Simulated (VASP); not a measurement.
# CoSi2: a series over U, part 3 of 3

What does DFT+U do to CoSi2? The start is a cell from a database of measured crystal structures.

VASP 6.6.1, plane waves and PAW; the level of theory is named at each step.

Still holding for the runs below: The k-mesh is coarse for a metal. A U on the itinerant d states of such a compound is hard to justify; it moves the bands at the Fermi level.

So far. Step 9 (Series over U, start order AFM, U 4 (run 2)): The run ends at a pressure of -12.64 GPa, with forces up to 0.043 eV/Å.

The database entry behind the starting cell differs from later determinations by our own check (0.1 to 0.3 % short, probably kX units), so it need not match the best structure at ambient conditions.

## (10) Series over U, start order fm, U 5

This step: LDA, DFT+U (Co d 5 eV), spin-polarised from a ferromagnetic start; plane waves and PAW (Co, Si) (VASP 6.6.1).

File INCAR:

```
SYSTEM = CoSi2
PREC = Accurate
ENCUT = 350
EDIFF = 1E-06
NELM = 150
ISMEAR = 0
SIGMA = 0.05
LREAL = .FALSE.
ALGO = Normal
GGA = CA
NBANDS = 26
ISPIN = 2
MAGMOM = 2 2 0 0 0 0
LDAU = .TRUE.
LDAUTYPE = 2
LDAUL = 2 -1
LDAUU = 5 0
LDAUJ = 0 0
LDAUPRINT = 1
LASPH = .TRUE.
LMAXMIX = 4
LORBIT = 11
LWAVE = .FALSE.
LCHARG = .FALSE.
AMIX = 0.2
BMIX = 1E-04
AMIX_MAG = 0.8
BMIX_MAG = 1E-04
NEDOS = 1200
```

File POSCAR:

```
CoSi2
1.0
    0.0000000000      2.6780000000      2.6780000000
    5.3560000000      0.0000000000      5.3560000000
    2.6780000000      2.6780000000      0.0000000000
Co Si
2 4
Direct
    0.0000000000      0.0000000000      0.0000000000
    0.0000000000      0.5000000000      0.0000000000
    0.7500000000      0.3750000000      0.7500000000
    0.7500000000      0.8750000000      0.7500000000
    0.2500000000      0.1250000000      0.2500000000
    0.2500000000      0.6250000000      0.2500000000
```

File KPOINTS:

```
Automatic mesh
0
Gamma
6 6 6
0 0 0
```

PAW data sets: Co and Si (LDA family, release 64).

Launch:

```bash
$ mpirun -np 1 vasp_std
```

Log:

```text
[... set-up lines as in an earlier step ...]
 entering main loop
       N       E                     dE             d eps       ncg     rms          rms(c)
DAV:   1     0.159310502899E+03    0.15931E+03   -0.10956E+04  3328   0.971E+02
DAV:   2    -0.245240501266E+02   -0.18383E+03   -0.17315E+03  3386   0.244E+02
DAV:   3    -0.352876581982E+02   -0.10764E+02   -0.10424E+02  4222   0.721E+01
DAV:   4    -0.355675502546E+02   -0.27989E+00   -0.27875E+00  4206   0.113E+01
[...]
DAV:  18    -0.351807316992E+02   -0.23684E-05   -0.84412E-07  1922   0.126E-02    0.730E-03
DAV:  19    -0.351807330921E+02   -0.13929E-05   -0.36663E-06  3450   0.235E-02    0.389E-03
DAV:  20    -0.351807335941E+02   -0.50201E-06   -0.11901E-06  2254   0.124E-02
   1 F= -.35180734E+02 E0= -.35179952E+02  d E =-.156417E-02  mag=     0.0002
```

Run time: 49 s. Hardware: 1 MPI rank of AMD EPYC 9R45, shared host; peak memory 0.16 GiB.

From OUTCAR (step 10):

```text
  Total       -7.0295087     -7.0295087     -7.0295087     -0.1137989     -0.1137989      0.1137989
  in kB     -146.6033339   -146.6033339   -146.6033339     -2.3733231     -2.3733231      2.3733231
  external PRESSURE =    -146.6033339 kB  Pullay stress =       0.0000000 kB

 POSITION                                       TOTAL-FORCE (eV/Angst)
 -----------------------------------------------------------------------------------
      0.00000      0.00000      0.00000         0.000000      0.000000      0.000000
      2.67800      0.00000      2.67800         0.000000      0.000000      0.000000
      4.01700      4.01700      4.01700        -0.016971      0.016971     -0.016971
      6.69500      4.01700      6.69500        -0.016971      0.016971     -0.016971
      1.33900      1.33900      1.33900         0.016971     -0.016971      0.016971
      4.01700      1.33900      4.01700         0.016971     -0.016971      0.016971
 -----------------------------------------------------------------------------------
    total drift:                               -0.000000     -0.000000      0.000000

  FREE ENERGIE OF THE ION-ELECTRON SYSTEM (eV)
  ---------------------------------------------------
  free  energy   TOTEN  =       -35.1807335941 eV

  energy  without entropy=      -35.1791694247  energy(sigma->0) =      -35.17995151

[... 3 parts as in an earlier step ...]

[... 1 further part left out ...]
[key lines of the parts left out:]
E-fermi :   9.7680
```

The density of states has structure finer than the step of the table below, so its rows give means over 0.5 eV, whole bins alone (the curve runs from -12.0 to 7.93 eV). Peaks (eV: height): total -3.75: 8.49, -2.11: 16.7, -1.36: 8.21, 5.22: 7.59; Co s -10.33: 0.318, -4.82: 0.363, -1.36: 0.333, 5.22: 0.367; Co p -1.36: 0.447, -0.79: 0.591, -0.21: 0.710, 4.39: 0.414; Co d -3.75: 4.08, -2.11: 14.5, -1.53: 4.83, -1.36: 5.26; Si s -8.36: 1.27, -7.62: 1.11, -6.96: 1.22, 2.42: 1.09.

Means over bins of 0.082 eV. Table of density of states by energy, zero at the Fermi level; means over each step; values in states/eV/cell:

```tsv
energy (eV)	total	Co s	Co p	Co d	Si s	Si p
-11.5	0.891	0.115	0.0221	0.00267	0.306	0.0241
-11.0	0.672	0.0795	0.0218	0.00354	0.228	0.0230
-10.5	0.964	0.102	0.0381	0.0121	0.322	0.0430
-10.0	1.12	0.107	0.0520	0.0172	0.377	0.0530
-9.5	1.47	0.127	0.0730	0.0384	0.495	0.0750
-9.0	0.916	0.0419	0.0683	0.0248	0.326	0.0428
-8.5	2.35	0.0778	0.176	0.111	0.828	0.122
-8.0	1.24	0.0203	0.0946	0.0880	0.437	0.0679
-7.5	1.28	0.0172	0.0827	0.144	0.431	0.0822
-7.0	1.81	0.0246	0.0853	0.306	0.588	0.117
-6.5	1.49	0.0752	0.0417	0.286	0.298	0.189
-6.0	1.99	0.0953	0.0643	0.414	0.287	0.312
-5.5	1.01	0.0346	0.0374	0.249	0.0734	0.184
-5.0	2.61	0.134	0.101	0.647	0.115	0.520
-4.5	2.61	0.0944	0.0895	0.887	0.0596	0.505
-4.0	6.04	0.130	0.155	2.77	0.0663	1.11
-3.5	4.64	0.0654	0.187	2.12	0.0313	0.823
-3.0	4.26	0.122	0.0870	2.52	0.0492	0.491
-2.5	5.72	0.125	0.0760	4.21	0.0264	0.360
-2.0	10.6	0.168	0.0786	9.01	0.0182	0.286
-1.5	4.65	0.115	0.225	3.21	0.0287	0.324
-1.0	4.68	0.0577	0.391	2.61	0.0363	0.546
-0.5	2.44	0.0190	0.274	1.04	0.0296	0.389
0.0	2.41	0.0215	0.299	0.905	0.0501	0.402
0.5	1.18	0.0139	0.159	0.361	0.0554	0.202
1.0	0.885	0.00989	0.108	0.257	0.0901	0.139
1.5	1.24	0.0133	0.0774	0.550	0.209	0.105
2.0	3.21	0.0230	0.102	1.33	0.522	0.297
2.5	2.94	0.0155	0.0831	0.827	0.518	0.386
3.0	1.95	0.0451	0.0659	0.484	0.239	0.259
3.5	2.51	0.0311	0.0358	0.801	0.124	0.498
4.0	3.83	0.115	0.141	0.833	0.182	0.643
4.5	3.27	0.0865	0.136	0.616	0.268	0.658
5.0	2.19	0.0890	0.0565	0.338	0.167	0.478
5.5	3.17	0.0657	0.116	0.452	0.186	0.739
6.0	1.82	0.0661	0.0814	0.234	0.114	0.435
6.5	2.75	0.0872	0.103	0.279	0.100	0.731
7.0	1.94	0.0780	0.0941	0.180	0.0946	0.454
7.5	1.17	0.0812	0.0633	0.105	0.0402	0.203
```

Energy at zero smearing: -35.17995 eV.

## (11) Series over U, start order AFM, U 5

This step: LDA, DFT+U (Co d 5 eV), spin-polarised from an antiferromagnetic start; plane waves and PAW (Co, Si) (VASP 6.6.1).

Edit INCAR of step 10 so:

```diff
@@ -12,3 +12,3 @@
 ISPIN = 2
-MAGMOM = 2 2 0 0 0 0
+MAGMOM = 2 -2 0 0 0 0
 LDAU = .TRUE.
```

POSCAR is that of step 10.

KPOINTS is that of step 10.

Launch:

```bash
$ mpirun -np 1 vasp_std
```

Log:

```text
[... set-up lines as in an earlier step ...]
 entering main loop
       N       E                     dE             d eps       ncg     rms          rms(c)
DAV:   1     0.159496704402E+03    0.15950E+03   -0.10887E+04  3336   0.969E+02
DAV:   2    -0.246847545186E+02   -0.18418E+03   -0.17309E+03  3416   0.244E+02
DAV:   3    -0.355612280393E+02   -0.10876E+02   -0.10536E+02  4216   0.731E+01
DAV:   4    -0.358442885069E+02   -0.28306E+00   -0.28196E+00  4204   0.114E+01
[...]
DAV:  17    -0.351807309739E+02   -0.40135E-05   -0.14981E-05  5006   0.574E-02    0.851E-03
DAV:  18    -0.351807331242E+02   -0.21503E-05   -0.22861E-06  2536   0.337E-02    0.307E-03
DAV:  19    -0.351807333978E+02   -0.27353E-06   -0.17260E-06  2224   0.147E-02
   1 F= -.35180733E+02 E0= -.35179951E+02  d E =-.156519E-02  mag=    -0.0000
```

Wall time 49 s (1 MPI rank); peak memory 0.16 GiB.

OUTCAR, selected parts (step 11):

```text
  Total       -7.0243958     -7.0243958     -7.0243958     -0.1140236     -0.1140236      0.1140236
  in kB     -146.4967024   -146.4967024   -146.4967024     -2.3780107     -2.3780107      2.3780107
  external PRESSURE =    -146.4967024 kB  Pullay stress =       0.0000000 kB

 POSITION                                       TOTAL-FORCE (eV/Angst)
 -----------------------------------------------------------------------------------
      0.00000      0.00000      0.00000        -0.000000      0.000000      0.000000
      2.67800      0.00000      2.67800        -0.000000      0.000000     -0.000000
      4.01700      4.01700      4.01700        -0.016950      0.016950     -0.016950
      6.69500      4.01700      6.69500        -0.016950      0.016950     -0.016950
      1.33900      1.33900      1.33900         0.016950     -0.016950      0.016950
      4.01700      1.33900      4.01700         0.016950     -0.016950      0.016950
 -----------------------------------------------------------------------------------
    total drift:                               -0.000000     -0.000000      0.000000

  FREE ENERGIE OF THE ION-ELECTRON SYSTEM (eV)
  ---------------------------------------------------
  free  energy   TOTEN  =       -35.1807333978 eV

  energy  without entropy=      -35.1791682100  energy(sigma->0) =      -35.17995080

 magnetization (x)
# of ion       s       p       d       tot
------------------------------------------
    1        0.000   0.000   0.000   0.000
    2       -0.000  -0.000  -0.000  -0.000
    3       -0.000  -0.000   0.000  -0.000
    4        0.000   0.000   0.000   0.000
    5        0.000   0.000   0.000   0.000
    6       -0.000  -0.000   0.000  -0.000
--------------------------------------------------
tot          0.000   0.000   0.000   0.000

[... 2 parts as in an earlier step ...]

[... 1 further part left out ...]
[key lines of the parts left out:]
E-fermi :   9.7681
```

The density of states has structure finer than the step of the table below, so its rows give means over 0.5 eV, whole bins alone (the curve runs from -12.0 to 7.93 eV). Peaks (eV: height): total -3.75: 8.49, -2.11: 16.6, -1.36: 8.21, 5.22: 7.58; Co s -10.33: 0.318, -4.82: 0.363, -1.36: 0.334, 5.22: 0.367; Co p -1.36: 0.447, -0.79: 0.591, -0.21: 0.710, 4.39: 0.414; Co d -3.75: 4.09, -2.11: 14.5, -1.53: 4.84, -1.36: 5.26; Si s -8.36: 1.27, -7.62: 1.11, -6.96: 1.22, 2.42: 1.09.

Means over bins of 0.082 eV. Density of states against energy, zero at the Fermi level; means over each step; values in states/eV/cell:

```tsv
energy (eV)	total	Co s	Co p	Co d	Si s	Si p
-11.5	0.892	0.115	0.0221	0.00267	0.306	0.0242
-11.0	0.672	0.0795	0.0218	0.00354	0.228	0.0230
-10.5	0.965	0.102	0.0381	0.0121	0.322	0.0430
-10.0	1.12	0.107	0.0520	0.0172	0.377	0.0530
-9.5	1.47	0.127	0.0730	0.0383	0.495	0.0749
-9.0	0.916	0.0419	0.0683	0.0248	0.326	0.0428
-8.5	2.35	0.0779	0.176	0.111	0.828	0.122
-8.0	1.24	0.0202	0.0946	0.0880	0.437	0.0679
-7.5	1.28	0.0172	0.0827	0.144	0.431	0.0822
-7.0	1.80	0.0246	0.0850	0.305	0.587	0.116
-6.5	1.49	0.0752	0.0416	0.286	0.298	0.190
-6.0	1.99	0.0954	0.0643	0.414	0.287	0.312
-5.5	1.01	0.0346	0.0374	0.249	0.0734	0.184
-5.0	2.62	0.134	0.102	0.647	0.116	0.520
-4.5	2.61	0.0944	0.0895	0.888	0.0595	0.505
-4.0	6.04	0.130	0.155	2.77	0.0664	1.11
-3.5	4.64	0.0655	0.186	2.12	0.0313	0.823
-3.0	4.26	0.122	0.0869	2.52	0.0491	0.491
-2.5	5.73	0.125	0.0761	4.21	0.0263	0.360
-2.0	10.6	0.168	0.0787	9.01	0.0182	0.285
-1.5	4.65	0.115	0.225	3.21	0.0287	0.324
-1.0	4.68	0.0578	0.391	2.61	0.0363	0.546
-0.5	2.44	0.0191	0.275	1.04	0.0297	0.389
0.0	2.41	0.0216	0.299	0.905	0.0500	0.402
0.5	1.18	0.0139	0.158	0.360	0.0554	0.202
1.0	0.885	0.00989	0.108	0.257	0.0901	0.139
1.5	1.24	0.0133	0.0772	0.550	0.209	0.105
2.0	3.21	0.0230	0.102	1.33	0.522	0.297
2.5	2.93	0.0155	0.0829	0.825	0.517	0.385
3.0	1.95	0.0451	0.0659	0.484	0.239	0.259
3.5	2.51	0.0311	0.0358	0.801	0.124	0.498
4.0	3.83	0.115	0.141	0.833	0.182	0.643
4.5	3.28	0.0866	0.137	0.617	0.269	0.659
5.0	2.19	0.0891	0.0566	0.339	0.167	0.478
5.5	3.17	0.0658	0.116	0.452	0.186	0.739
6.0	1.82	0.0662	0.0814	0.234	0.114	0.436
6.5	2.74	0.0830	0.102	0.277	0.109	0.742
7.0	1.94	0.0777	0.0940	0.180	0.0960	0.457
7.5	1.16	0.0779	0.0622	0.105	0.0408	0.208
```

Energy at zero smearing: -35.17995 eV.

## (12) Summary

This step: DFT+U series, LDA; plane waves and PAW (VASP 6.6.1).

Derived from the runs above.

Energies at different U are not comparable. U series, by row:

```tsv
U (eV)	J (eV)	LDAUTYPE	start	energy (eV/atom)	mean moment (μB)	gap on the mesh (eV)	pressure (GPa)
0	0	-	fm	-7.294	0	0	-8.484
0	0	-	afm	-7.294	0	0	-8.502
3	0	2	fm	-6.421	0	0	-12.01
3	0	2	afm	-6.421	0	0	-12.01
4	0	2	fm	-6.139	0	0	-13.31
4	0	2	afm	-6.139	0	0	-13.27
4	0.5	1	fm	-6.279	0	0	-12.62
4	0.5	1	afm	-6.279	0	0	-12.64
5	0	2	fm	-5.863	0	0	-14.66
5	0	2	afm	-5.863	0	0	-14.65
```

## (13) Results

```json
{
 "U = 0 eV, J = 0 eV, fm start": "mean size of the moments 0.00 μB",
 "U = 0 eV, J = 0 eV, afm start": "mean size of the moments 0.00 μB",
 "U = 3 eV, J = 0 eV, fm start": "mean size of the moments 0.00 μB",
 "U = 3 eV, J = 0 eV, afm start": "mean size of the moments 0.00 μB",
 "U = 4 eV, J = 0 eV, fm start": "mean size of the moments 0.00 μB",
 "U = 4 eV, J = 0 eV, afm start": "mean size of the moments 0.00 μB",
 "U = 4 eV, J = 0.5 eV, fm start": "mean size of the moments 0.00 μB",
 "U = 4 eV, J = 0.5 eV, afm start": "mean size of the moments 0.00 μB",
 "U = 5 eV, J = 0 eV, fm start": "mean size of the moments 0.00 μB",
 "U = 5 eV, J = 0 eV, afm start": "mean size of the moments 0.00 μB"
}
```

What this shows: For the ferromagnetic start without J, from U = 0 to 5 eV the mean moment goes from 0.00 to 0.00 μB, the cell stays metallic, and the pressure goes from -8.5 to -14.7 GPa. A jump between neighbouring rows can also mean that the runs ended in different spin or orbital states. U acts inside the PAW spheres, so the same number means something else in a code with other projectors.

[Lines on the potential files, build, host, timing and source positions are cut from VASP's logs without a mark.]

[Logs are printed without paths, hosts, clocks, repeated set-up lines and the standing remarks that a program may print on its own settings, such as how far it seeks lower states.]

[Hosts, paths, dates, database ids (printed as entryN), source tags and the programs' standing remarks are cut or masked in the printed files.]

[Runs that stopped without an error message from VASP are left out.]

[In band tables of VASP the shares of atoms and orbitals are scaled to a sum of 1 inside the atoms' spheres.]
